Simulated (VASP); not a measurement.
# ScS: input slips in a relaxation and what they do

Aim: see how common mistakes in a VASP relaxation show up, on ScS. The starting structure is a measured crystal structure from the Crystallography Open Database.

Method: Kohn-Sham DFT with plane waves and PAW; PBEsol, in VASP 6.6.1.

The database entry behind the starting cell differs from later determinations by our own check (about 0.5 % short, Sc-poor sample), so it need not match the best structure at ambient conditions.

### 1. Set-up

Symmetry: Fm-3m, No. 225, cubic system. The conventional cell has a = 5.166 Å, b = 5.166 Å, c = 5.166 Å, α = 90.00°, β = 90.00°, γ = 90.00°. Nearest to Sc lie 6 S at 2.58 Å. S has 6 Sc at 2.58 Å nearest. Farther neighbours and most contacts between anions are not listed.

### 2. Reference relaxation

Contents of INCAR:

```
SYSTEM = ScS
PREC = Accurate
ENCUT = 450
EDIFF = 1E-06
NELM = 100
ISMEAR = 1
SIGMA = 0.1
LREAL = .FALSE.
ALGO = Normal
GGA = PS
NBANDS = 14
LORBIT = 11
LWAVE = .FALSE.
LCHARG = .FALSE.
KPAR = 2
IBRION = 2
NSW = 50
ISIF = 3
EDIFFG = -0.01
```

Contents of POSCAR:

```
ScS
1.0
    0.0000000000      2.5830000000      2.5830000000
    2.5830000000      0.0000000000      2.5830000000
    2.5830000000      2.5830000000      0.0000000000
Sc S
1 1
Direct
    0.5000000000      0.5000000000      0.5000000000
    0.0000000000      0.0000000000      0.0000000000
```

Contents of KPOINTS:

```
Automatic mesh
0
Gamma
10 10 10
0 0 0
```

PAW data sets: Sc_sv and S (PBE family, release 64).

Command:

```sh
> mpirun -np 2 vasp_std
```

What it wrote:

```text
[banner, memory and clock lines left out]
running    2 mpi-ranks, on    1 nodes
 distrk:  each k-point on    1 cores,    2 groups
 distr:  one band on    1 cores,    1 groups

 POSCAR found type information on POSCAR ScS
 POSCAR found :  2 types and       2 ions
|                                                                             |
|               ----> ADVICE to this user running VASP <----                  |
|                                                                             |
|     You enforced a specific xc type in the INCAR file but a different       |
|     [... a line on the potential file left out ...]
|     I HOPE YOU KNOW WHAT YOU ARE DOING!                                     |
|                                                                             |

 LDA part: xc-table for (Slater+PW92), standard interpolation
 POSCAR, INCAR and KPOINTS ok, starting setup
 FFT: planning ... GRIDC
 FFT: planning ... GRID_SOFT
 FFT: planning ... GRID
 WAVECAR not read
 entering main loop
       N       E                     dE             d eps       ncg     rms          rms(c)
DAV:   1     0.146156611394E+03    0.14616E+03   -0.76978E+03  1348   0.106E+03
DAV:   2    -0.753039062261E+01   -0.15369E+03   -0.14808E+03  1330   0.368E+02
DAV:   3    -0.161606236820E+02   -0.86302E+01   -0.83796E+01  2044   0.852E+01
DAV:   4    -0.163742300884E+02   -0.21361E+00   -0.21295E+00  1656   0.115E+01
DAV:   5    -0.163795852119E+02   -0.53551E-02   -0.53540E-02  1902   0.168E+00    0.996E+00
DAV:   6    -0.150098279792E+02    0.13698E+01   -0.37620E+00  2144   0.247E+01    0.432E+00
DAV:   7    -0.149749126630E+02    0.34915E-01   -0.15147E-01  1986   0.375E+00    0.264E+00
DAV:   8    -0.149653779238E+02    0.95347E-02   -0.33019E-02  1620   0.159E+00    0.796E-01
DAV:   9    -0.149640903118E+02    0.12876E-02   -0.33761E-03  2070   0.689E-01    0.317E-01
DAV:  10    -0.149641145866E+02   -0.24275E-04   -0.28197E-04  1916   0.183E-01    0.606E-02
DAV:  11    -0.149640986447E+02    0.15942E-04   -0.88729E-05  2058   0.135E-01    0.263E-02
DAV:  12    -0.149640975324E+02    0.11123E-05   -0.62309E-06  2008   0.312E-02    0.128E-02
DAV:  13    -0.149640972606E+02    0.27187E-06   -0.57830E-07   730   0.135E-02
   1 F= -.14964097E+02 E0= -.14964312E+02  d E =-.149641E+02
 curvature:   0.00 expect dE= 0.000E+00 dE for cont linesearch  0.000E+00
 trial: gam= 0.00000 g(F)=  0.137E-58 g(S)=  0.282E-02 ort = 0.000E+00 (trialstep = 0.100E+01)
 search vector abs. value=  0.282E-02
 bond charge predicted
       N       E                     dE             d eps       ncg     rms          rms(c)
DAV:   1    -0.149883138634E+02   -0.24216E-01   -0.67908E-01  1568   0.115E+01    0.124E+00
DAV:   2    -0.149677280960E+02    0.20586E-01   -0.47083E-02  1616   0.319E+00    0.397E-01
DAV:   3    -0.149646250786E+02    0.31030E-02   -0.87008E-03  2072   0.991E-01    0.125E-01
DAV:   4    -0.149645186570E+02    0.10642E-03   -0.27824E-04  1542   0.161E-01    0.110E-01
DAV:   5    -0.149645144587E+02    0.41983E-05   -0.30213E-05  1744   0.631E-02    0.143E-02
DAV:   6    -0.149645144733E+02   -0.14585E-07   -0.17860E-06  1386   0.108E-02
   2 F= -.14964514E+02 E0= -.14964716E+02  d E =-.417213E-03
 trial-energy change:   -0.000417  1 .order   -0.000436   -0.002815    0.001944
 step:   0.5859(harm=  0.5915)  dis= 0.00000  next Energy=   -14.964918 (dE=-0.821E-03)
 bond charge predicted
       N       E                     dE             d eps       ncg     rms          rms(c)
DAV:   1    -0.149690234906E+02   -0.45090E-02   -0.11747E-01  1574   0.481E+00    0.512E-01
DAV:   2    -0.149654825551E+02    0.35409E-02   -0.82513E-03  1610   0.134E+00    0.165E-01
DAV:   3    -0.149649547087E+02    0.52785E-03   -0.14556E-03  2072   0.397E-01    0.491E-02
DAV:   4    -0.149649311085E+02    0.23600E-04   -0.52633E-05  1620   0.708E-02    0.448E-02
DAV:   5    -0.149649247511E+02    0.63575E-05   -0.47016E-06  1660   0.243E-02    0.691E-03
DAV:   6    -0.149649243717E+02    0.37933E-06   -0.36748E-07   742   0.505E-03
   3 F= -.14964924E+02 E0= -.14965132E+02  d E =-.827111E-03
 curvature:  -0.30 expect dE=-0.267E-07 dE for cont linesearch -0.267E-07
 trial: gam= 0.00000 g(F)=  0.105E-58 g(S)=  0.902E-07 ort =-0.159E-04 (trialstep = 0.917E+00)
 search vector abs. value=  0.903E-07
 reached required accuracy - stopping structural energy minimisation
```

Wall time 28 s (2 MPI ranks of AMD EPYC 7R43, shared host); peak memory 0.26 GiB; 54 s of CPU time.

Lines that name or quote the potential files are left out of all logs, and their timing lines are given in words.

Parts of OUTCAR (step 2):

```text
ion  position               nearest neighbor table
   1  0.500  0.500  0.500-   2 2.58   2 2.58   2 2.58   2 2.58   2 2.58   2 2.58
   2  0.000  0.000  0.000-   1 2.58   1 2.58   1 2.58   1 2.58   1 2.58   1 2.58

  LATTYP: Found a face centered cubic cell.
 ALAT       =     5.1660000000

 Subroutine GETGRP returns: Found 48 space group operations
 (whereof 48 operations were pure point group operations)

The static configuration has the point symmetry O_h .

 Found     47 irreducible k-points:

   k-points           NKPTS =     47   k-points in BZ     NKDIM =     47   number of bands    NBANDS=     14

   dimension x,y,z NGX =    28 NGY =   28 NGZ =   28
   dimension x,y,z NGXF=    56 NGYF=   56 NGZF=   56

   ENCUT  =  450.0 eV  33.07 Ry    5.75 a.u.   6.32  6.32  6.32*2*pi/ulx,y,z

   NELECT =      17.0000    total number of electrons

 k-points in reciprocal lattice and weights: Automatic mesh
   0.00000000  0.00000000  0.00000000       0.001
   0.10000000  0.00000000  0.00000000       0.008
   0.20000000  0.00000000  0.00000000       0.008
   0.30000000  0.00000000  0.00000000       0.008
   0.40000000  0.00000000  0.00000000       0.008
   0.50000000  0.00000000  0.00000000       0.004
   0.10000000  0.10000000  0.00000000       0.006
   0.20000000  0.10000000  0.00000000       0.024
   0.30000000  0.10000000  0.00000000       0.024
[...]
-0.30000000  0.40000000  0.20000000       0.024
  -0.30000000  0.50000000  0.20000000       0.012

 average (electrostatic) potential at core
       1 -43.7405       2 -85.3255

 E-fermi :   7.7910

 k-point     1 :       0.0000    0.0000    0.0000
  band No.  band energies     occupation
    ...
      7       4.8051      2.00000
      8       4.8051      2.00000
      9       7.3977      2.00000
     10       7.3977      2.00000
     11       7.3977      2.00000
     12       7.9253     -0.06724
     13       7.9253     -0.06724
     14      10.3980      0.00000

 k-point     2 :       0.1000    0.0000    0.0000
  band No.  band energies     occupation
    ...
      7       4.4454      2.00000
      8       4.4454      2.00000
      9       7.5813      2.01154
     10       7.5813      2.01154
     11       7.6068      2.02578
     12       8.4074     -0.00000
     13       8.4074     -0.00000
     14      10.9446      0.00000

 k-point     3 :       0.2000    0.0000    0.0000
  band No.  band energies     occupation
    ...
      4     -20.9913      2.00000
      5      -7.4304      2.00000
      6       2.7542      2.00000
      7       3.7856      2.00000
      8       3.7856      2.00000
      9       7.9087     -0.07016
     10       8.0120     -0.00766
     11       8.0120     -0.00766
     12       9.5092     -0.00000
     13       9.5092     -0.00000
    ...

  Total        0.0011163      0.0011163      0.0011163     -0.0000000     -0.0000000      0.0000000
  in kB        0.0523279      0.0523279      0.0523279     -0.0000000     -0.0000000      0.0000000
  external PRESSURE =       0.0523279 kB  Pullay stress =       0.0000000 kB

  energy-cutoff  :      450.00
  volume of cell :       34.18
      direct lattice vectors                 reciprocal lattice vectors
    -0.000000000  2.575799593  2.575799593    -0.194114481  0.194114481  0.194114481
     2.575799593  0.000000000  2.575799593     0.194114481 -0.194114481  0.194114481
     2.575799593  2.575799593  0.000000000     0.194114481  0.194114481 -0.194114481

 POSITION                                       TOTAL-FORCE (eV/Angst)
 -----------------------------------------------------------------------------------
      2.57580      2.57580      2.57580        -0.000000      0.000000      0.000000
      0.00000      0.00000      0.00000         0.000000     -0.000000     -0.000000
 -----------------------------------------------------------------------------------
    total drift:                                0.000000      0.000000      0.000000

  FREE ENERGIE OF THE ION-ELECTRON SYSTEM (eV)
  ---------------------------------------------------
  free  energy   TOTEN  =       -14.9649243717 eV

  energy  without entropy=      -14.9655469339  energy(sigma->0) =      -14.96513189

 reached required accuracy - stopping structural energy minimisation

 total charge
# of ion       s       p       d       tot
------------------------------------------
    1        2.162   6.147   1.218   9.527
    2        1.307   2.473   0.000   3.779
--------------------------------------------------
tot          3.469   8.620   1.218  13.306

[... 3 further parts left out ...]
```

This run has no spin polarisation. Its electron count is odd, so without a moment it is a metal by construction. The PAW data sets were made with PBE, which is usual practice but a small mismatch for other functionals. The run keeps the 48 symmetry operations of its start, so it cannot find a distortion of lower symmetry.

The reference relaxation ends at 17.090 Å³ an atom.

### 3. Relaxation with a functional's name that the tag doesn't take

A slip made on purpose: a functional's name that the tag doesn't take. Against step 2 the input has GGA = PBESOL (also changed: NELM).

Changes to INCAR since step 2:

```diff
@@ -4,3 +4,3 @@
 EDIFF = 1E-06
-NELM = 100
+NELM = 60
 ISMEAR = 1
@@ -9,3 +9,3 @@
 ALGO = Normal
-GGA = PS
+GGA = PBESOL
 NBANDS = 14
```

POSCAR is that of step 2.

KPOINTS is that of step 2.

Command:

```sh
> mpirun -np 2 vasp_std
```

What it wrote:

```text
[banner, memory and clock lines left out]
running    2 mpi-ranks, on    1 nodes
[...]
|                                                                             |
|     EEEEEEE  RRRRRR   RRRRRR   OOOOOOO  RRRRRR      ###     ###     ###     |
|     E        R     R  R     R  O     O  R     R     ###     ###     ###     |
|     E        R     R  R     R  O     O  R     R     ###     ###     ###     |
|     EEEEE    RRRRRR   RRRRRR   O     O  RRRRRR       #       #       #      |
|     E        R   R    R   R    O     O  R   R                               |
|     E        R    R   R    R   O     O  R    R      ###     ###     ###     |
|     EEEEEEE  R     R  R     R  OOOOOOO  R     R     ###     ###     ###     |
|                                                                             |
|     Error: One of the selected functionals does not exist.                  |
|                                                                             |
|       ---->  I REFUSE TO CONTINUE WITH THIS SICK JOB ... BYE!!! <----       |
|                                                                             |

1
1
```

The job ended after 2.8 s (2 MPI ranks).

VASP stopped with this message: “Error: One of the selected functionals does not exist”.

### 4. Relaxation with a cutoff far too low

A slip made on purpose: a cutoff far too low. Against step 2 the input has PREC = Normal and ENCUT = 140 (also changed: NELM).

Changes to INCAR since step 3:

```diff
@@ -1,4 +1,4 @@
 SYSTEM = ScS
-PREC = Accurate
-ENCUT = 450
+PREC = Normal
+ENCUT = 140
 EDIFF = 1E-06
@@ -9,3 +9,3 @@
 ALGO = Normal
-GGA = PBESOL
+GGA = PS
 NBANDS = 14
```

POSCAR is that of step 3.

KPOINTS is that of step 3.

Command:

```sh
> mpirun -np 2 vasp_std
```

What it wrote:

```text
[banner, memory and clock lines left out]
running    2 mpi-ranks, on    1 nodes
[...]
[... a notice as in an earlier step ...]

 LDA part: xc-table for (Slater+PW92), standard interpolation
 POSCAR, INCAR and KPOINTS ok, starting setup
[...]
entering main loop
       N       E                     dE             d eps       ncg     rms          rms(c)
DAV:   1     0.333415140559E+02    0.33342E+02   -0.48080E+03  1624   0.437E+02
DAV:   2    -0.147407801505E+02   -0.48082E+02   -0.46833E+02  1640   0.163E+02
DAV:   3    -0.155417831125E+02   -0.80100E+00   -0.79850E+00  1532   0.189E+01
DAV:   4    -0.155454455753E+02   -0.36625E-02   -0.36621E-02  1556   0.133E+00
[...]
DAV:  12    -0.135185366343E+02    0.44230E-05   -0.15522E-05  1394   0.251E-02    0.128E-02
DAV:  13    -0.135185346165E+02    0.20178E-05   -0.18025E-07   772   0.229E-03    0.539E-03
DAV:  14    -0.135185343849E+02    0.23160E-06   -0.42936E-08   676   0.200E-03
   1 F= -.13518534E+02 E0= -.13518892E+02  d E =-.135185E+02
[...]
|     EEEEE    RRRRRR   RRRRRR   O     O  RRRRRR       #       #       #      |
|     E        R   R    R   R    O     O  R   R                               |
|     E        R    R   R    R   O     O  R    R      ###     ###     ###     |
|     EEEEEEE  R     R  R     R  OOOOOOO  R     R     ###     ###     ###     |
|                                                                             |
|     Orbital orthonormalization failed in the inversion of matrix            |
|     LAPACK: Routine ZPOTRF failed! kpoint: 1 spin: 1                        |
|                                                                             |
|     Possible solutions for this issue are:                                  |
|     - Please check whether the atoms are too close to each other.           |
|     - Decreasing POTIM might help during relaxations or MDs.                |
|     - Deleting CHGCAR or WAVECAR if incompatible with the structure.        |
|     - Try calculating without symmetrizing (ISYM = 0 or ISYM = -1).         |
|     - As last resort: using a different PAW for some of the atoms.          |
|                                                                             |
|       ---->  I REFUSE TO CONTINUE WITH THIS SICK JOB ... BYE!!! <----       |
|                                                                             |

1
1
```

The job ended after 5 s (2 MPI ranks).

VASP stopped with this message: “Orbital orthonormalization failed in the inversion of matrix LAPACK: Routine ZPOTRF failed! kpoint: 1 spin: 1”.

### 5. Relaxation with too few electronic steps

A slip made on purpose: too few electronic steps. Against step 2 the input has NELM = 4 (also changed: NSW).

Contents of INCAR:

```
SYSTEM = ScS
PREC = Accurate
ENCUT = 450
EDIFF = 1E-06
NELM = 4
ISMEAR = 1
SIGMA = 0.1
LREAL = .FALSE.
ALGO = Normal
GGA = PS
NBANDS = 14
LORBIT = 11
LWAVE = .FALSE.
LCHARG = .FALSE.
KPAR = 2
IBRION = 2
NSW = 30
ISIF = 3
EDIFFG = -0.01
```

POSCAR is that of step 4.

KPOINTS is that of step 4.

Command:

```sh
> mpirun -np 2 vasp_std
```

What it wrote:

```text
[... set-up lines as in an earlier step ...]
 entering main loop
       N       E                     dE             d eps       ncg     rms          rms(c)
[... 4 cycles as in an earlier step ...]
 -----------------------------------------------------------------------------
|                                                                             |
|           W    W    AA    RRRRR   N    N  II  N    N   GGGG   !!!           |
|           W    W   A  A   R    R  NN   N  II  NN   N  G    G  !!!           |
|           W    W  A    A  R    R  N N  N  II  N N  N  G       !!!           |
|           W WW W  AAAAAA  RRRRR   N  N N  II  N  N N  G  GGG   !            |
|           WW  WW  A    A  R   R   N   NN  II  N   NN  G    G                |
|           W    W  A    A  R    R  N    N  II  N    N   GGGG   !!!           |
|                                                                             |
|     The electronic self-consistency was not achieved in the given           |
|     number of steps (NELM). The forces and other quantities evaluated       |
|     might not be reliable so examine the results carefully. If you find     |
|     spurious results, we suggest increasing NELM, if you were close to      |
|     convergence or switching to a different ALGO or adjusting the           |
|     density mixing parameters otherwise.                                    |
|                                                                             |
 -----------------------------------------------------------------------------

   1 F= -.16374230E+02 E0= -.16374286E+02  d E =-.163742E+02
[...]
|     The electronic self-consistency was not achieved in the given           |
[... from here on, the cycles between the ionic steps are left out ...]
   2 F= -.26139094E+01 E0= -.26139918E+01  d E =0.137603E+02
[...]
|     The electronic self-consistency was not achieved in the given           |
   3 F= -.16489737E+02 E0= -.16489591E+02  d E =-.115506E+00
   4 F= -.14951974E+02 E0= -.14952150E+02  d E =0.142226E+01
   5 F= -.14953192E+02 E0= -.14953367E+02  d E =0.142104E+01
   6 F= -.14958434E+02 E0= -.14958617E+02  d E =0.141580E+01
   7 F= -.14964305E+02 E0= -.14964505E+02  d E =0.140992E+01
   8 F= -.14964932E+02 E0= -.14965139E+02  d E =0.140930E+01
[...]
reached required accuracy - stopping structural energy minimisation
```

Run time: 42 s. Hardware: 2 MPI ranks; peak memory 0.26 GiB.

(Part 1 of 2 ends here.)

[Lines on the potential files, build, host, timing and source positions are cut from VASP's logs without a mark.]

[Logs are printed without paths, hosts, clocks, repeated set-up lines and the standing remarks that a program may print on its own settings, such as how far it seeks lower states.]

[Hosts, paths, dates, database ids (printed as entryN), source tags and the programs' standing remarks are cut or masked in the printed files.]
